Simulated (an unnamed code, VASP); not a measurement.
HfGa3: VASP beside the unnamed code

INCAR

```
PREC = Accurate
ENCUT = 520
EDIFF = 1E-7
ISMEAR = 0
SIGMA = 0.1
LREAL = F
LASPH = T
NELM = 100
ALGO = Fast
ISIF = 2
LWAVE = F
LCHARG = F
GGA = PE
NBANDS = 32
```

File KPOINTS:

```
regular mesh
0
Gamma
  10 10 10
```

The input POSCAR:

```
HfGa3
1.0
    0.0000000000      3.6660204365      3.6660204365
    3.6660204365      0.0000000000      3.6660204365
    3.6660204365      3.6660204365      0.0000000000
Ga Hf
3 1
Direct
    0.2500000000      0.2500000000      0.2500000000
    0.7500000000      0.7500000000      0.7500000000
    0.5000000000      0.5000000000      0.5000000000
    0.0000000000      0.0000000000      0.0000000000
```

Input for the unnamed code:

```yaml
crystal:
  lattice:
    - [0.0, 3.6660204365, 3.6660204365]
    - [3.6660204365, 0.0, 3.6660204365]
    - [3.6660204365, 3.6660204365, 0.0]
  atoms:
    - { symbol: Ga, position: [0.25, 0.25, 0.25] }
    - { symbol: Ga, position: [0.75, 0.75, 0.75] }
    - { symbol: Ga, position: [0.5, 0.5, 0.5] }
    - { symbol: Hf, position: [0.0, 0.0, 0.0] }
basis:
  ecutwfc: 420
kpoints:
  mp_grid: { grid: [10, 10, 10] }
hamiltonian:
  xc: pbe
scf:
  occupations: { method: gaussian, width: 0.1 }
output:
  forces: true
  stress: true
  eigenvalues: true
  populations: true
```

Alike in both runs: task single point; functional PBE; k mesh 10 × 10 × 10; occupations gaussian, width 0.1 eV; no spin polarisation.

|  | VASP | unnamed code |
| --- | --- | --- |
| version | VASP 6.6.1 | unnamed code |
| potentials or method | VASP PAW PBE potentials, release 64 (Ga_d, Hf_pv) | scalar-relativistic, plane waves, PAW |
| plane-wave cutoff (eV) | 520 | 420 |
| valence electrons in the cell | 49 | 65 |

VASP gave:

```
gap on the k mesh at the Fermi level (eV) : none
pressure (GPa)                            : -11.1
```

Q: Estimate the unnamed code's values.

A: gap on the k mesh at the Fermi level (eV): none; pressure (GPa): -11.0.

A gap of «none» marks a metal or a gap that the smearing closes. The two sets of potentials don't hold the same shells in valence.

The runs have no spin-orbit coupling, so splittings on Hf are missing.
